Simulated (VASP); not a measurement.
# GaPO4: NMR shieldings

What are the shielding tensors of GaPO4? The cell has space group P3_121. The start is a cell from a database of measured crystal structures.

Main program and level: VASP 6.6.1; LDA; plane waves and PAW (Ga_d, P, O), in the first sound run; inputs show where later runs differ.

Report form: the programs' logs are mostly left out.

**1. The starting structure**

Symmetry: P3_121, No. 152, trigonal system. The conventional cell has a = 4.899 Å, b = 4.899 Å, c = 11.034 Å, α = 90.00°, β = 90.00°, γ = 120.00°. Ga has 4 O at 1.81 to 1.82 Å nearest. Nearest to P lie 4 O at 1.52 to 1.53 Å. Nearest to O lie 1 P at 1.52 Å and 1 Ga at 1.82 Å. Nearest to O lie 1 P at 1.53 Å and 1 Ga at 1.81 Å. Farther neighbours and most contacts between anions are not listed.

**2. Ground state**

Linear response needs an insulator, so the gap is checked first.

Contents of INCAR:

```
SYSTEM = GaPO4
PREC = Accurate
ENCUT = 520
EDIFF = 1E-07
NELM = 100
ISMEAR = 0
SIGMA = 0.01
LREAL = .FALSE.
ALGO = Normal
GGA = CA
NBANDS = 81
LORBIT = 11
LWAVE = .FALSE.
LCHARG = .FALSE.
KPAR = 4
NCORE = 2
```

Contents of POSCAR:

```
GaPO4
1.0
    4.8990000000      0.0000000000      0.0000000000
   -2.4495000000      4.2426584531      0.0000000000
    0.0000000000      0.0000000000     11.0340000000
Ga P O
3 3 12
Direct
    0.5435000000      0.5435000000      0.0000000000
    0.0000000000      0.4565000000      0.6666666667
    0.4565000000      0.0000000000      0.3333333333
    0.5442000000      0.5442000000      0.5000000000
    0.0000000000      0.4558000000      0.1666666667
    0.4558000000      0.0000000000      0.8333333333
    0.5913000000      0.8627000000      0.4610333333
    0.1373000000      0.7286000000      0.7943666667
    0.2714000000      0.4087000000      0.1277000000
    0.8627000000      0.5913000000      0.5389666667
    0.7286000000      0.1373000000      0.2056333333
    0.4087000000      0.2714000000      0.8723000000
    0.5931000000      0.9100000000      0.9405333333
    0.0900000000      0.6831000000      0.2738666667
    0.3169000000      0.4069000000      0.6072000000
    0.9100000000      0.5931000000      0.0594666667
    0.6831000000      0.0900000000      0.7261333333
    0.4069000000      0.3169000000      0.3928000000
```

Contents of KPOINTS:

```
Automatic mesh
0
Gamma
5 5 2
0 0 0
```

PAW data sets: Ga_d, P and O (PBE family, release 64).

Started as:

```bash
> mpirun -np 8 vasp_std
```

Wall time 29 s (8 MPI ranks of AMD EPYC 9R45, shared host); peak memory 1.9 GiB.

The gap is read on the k-mesh alone, so it is an upper bound where the band edges lie off the mesh. The PAW data sets were made with PBE, though LDA sets exist; this is a small mismatch.

This step gave:

| Quantity | Value |
| --- | --- |
| free energy (TOTEN) | -136.3753 eV |
| Fermi energy | 0.5947 eV |
| pressure | 0.4813 GPa |
| gap on the k-mesh | 4.656 eV |
| least direct gap on the k-mesh | 4.757 eV |

The cell has a gap of 4.66 eV on this mesh. Spin-orbit coupling is left out, which can shift or reorder these edges. Forces of up to 0.71 eV/Å remain in these settings, with PBE data sets under LDA.

**3. Shielding tensors**

This step: chemical shifts by linear response (GIPAW), LDA; plane waves and PAW (Ga_d, P, O) (VASP 6.6.1).

LCHIMAG computes the induced currents by linear response. It needs tightly converged orbitals and a cutoff well above the default; LEFG adds the field gradients at no cost.

Contents of INCAR:

```
SYSTEM = GaPO4
PREC = Accurate
ENCUT = 520
EDIFF = 1E-08
NELM = 100
ISMEAR = 0
SIGMA = 0.01
LREAL = Auto
ALGO = Normal
GGA = CA
NBANDS = 81
LWAVE = .FALSE.
LCHARG = .FALSE.
KPAR = 4
LCHIMAG = .TRUE.
LEFG = .TRUE.
DQ = 0.001
ICHIBARE = 1
LNMR_SYM_RED = .TRUE.
```

POSCAR is that of step 2.

Contents of KPOINTS:

```
Automatic mesh
0
Gamma
4 4 2
0 0 0
```

The projector-augmented-wave data sets are Ga_d, P and O (LDA family, release 64).

Started as:

```bash
> mpirun -np 8 vasp_std
```

Wall time 24 min (8 MPI ranks); peak memory 5.5 GiB.

The atoms bear forces, and field gradients depend strongly on their positions.

A gap read on the k-mesh alone can miss the band edges.

Numbers from this step:

```
free energy (TOTEN)            : -136.4513 eV
Fermi energy                   : 0.6508 eV
pressure                       : -0.4326 GPa
gap on the k-mesh              : 4.657 eV
least direct gap on the k-mesh : 4.754 eV
```

Valence and core; the G = 0 term is that of a spherical sample. NMR shielding, by row:

```csv
atom,isotropic shielding (ppm),span (ppm),skew,isotropic shielding without the G = 0 term (ppm)
Ga1,1552,33.44,0.1887,1543
Ga2,1552,33.44,0.1887,1543
Ga3,1552,33.43,0.1864,1543
P4,297.1,18.12,0.0872,288.2
P5,297.1,18.12,0.0872,288.2
P6,297.1,18.11,0.0875,288.2
O7,183,78.62,0.7514,174.1
O8,183,78.61,0.7512,174.1
O9,183,78.61,0.7514,174.1
O10,183,78.61,0.7514,174.1
O11,183,78.62,0.7514,174.1
O12,183,78.61,0.7512,174.1
O13,183.1,68.05,0.7857,174.2
O14,183.1,68.03,0.7851,174.2
O15,183.1,68.07,0.7849,174.2
O16,183.1,68.07,0.7849,174.2
O17,183.1,68.05,0.7857,174.2
O18,183.1,68.03,0.7851,174.2
```

Electric field gradients, by row:

```csv
atom,Vxx (V/Å²),Vyy (V/Å²),Vzz (V/Å²),asymmetry
Ga1,-20.04,-7.549,27.58,0.453
Ga2,-20.03,-7.548,27.58,0.453
Ga3,-20.03,-7.548,27.58,0.453
P4,3.461,3.022,-6.483,0.068
P5,3.46,3.022,-6.483,0.068
P6,3.46,3.022,-6.483,0.068
O7,-69.92,-36.51,106.4,0.314
O8,-69.92,-36.51,106.4,0.314
O9,-69.92,-36.51,106.4,0.314
O10,-69.92,-36.51,106.4,0.314
O11,-69.92,-36.51,106.4,0.314
O12,-69.92,-36.51,106.4,0.314
O13,-76.87,-32.42,109.3,0.407
O14,-76.87,-32.42,109.3,0.407
O15,-76.87,-32.42,109.3,0.407
O16,-76.87,-32.42,109.3,0.407
O17,-76.87,-32.42,109.3,0.407
O18,-76.87,-32.42,109.3,0.407
```

**4. Outcome**

```json
{
  "Ga, isotropic shielding": "1551.6 ppm",
  "P, isotropic shielding": "297.1 ppm",
  "O, isotropic shielding": "183, 183.1 ppm"
}
```

What this shows: At LDA the isotropic shieldings are Ga 1551.6 ppm; P 297.1 ppm; O 183, 183.1 ppm. The widest tensor is that of O7, with a span (largest less smallest principal value) of 78.6 ppm. The largest field gradient is Vzz = 109 V/Å² at O13. Shifts were not obtained, since a shift is the shielding of a reference compound, computed alike, less these values; differences between sites of one element need no reference, and the more shielded site has the lower shift. The G = 0 term is the part set by the sample's shape, taken here for a sphere. No finer mesh was run. The cell has space group P3_121. The atoms weren't relaxed and carry forces of up to 0.43 eV/Å at LDA in the first shielding run, so the numbers belong to the given coordinates, and a relaxation would change them.

[Lines on the potential files, build, host, timing and source positions are cut from VASP's logs without a mark.]

[Logs are printed without paths, hosts, clocks, repeated set-up lines and the standing remarks that a program may print on its own settings, such as how far it seeks lower states.]

[Hosts, paths, dates, database ids (printed as entryN), source tags and the programs' standing remarks are cut or masked in the printed files.]
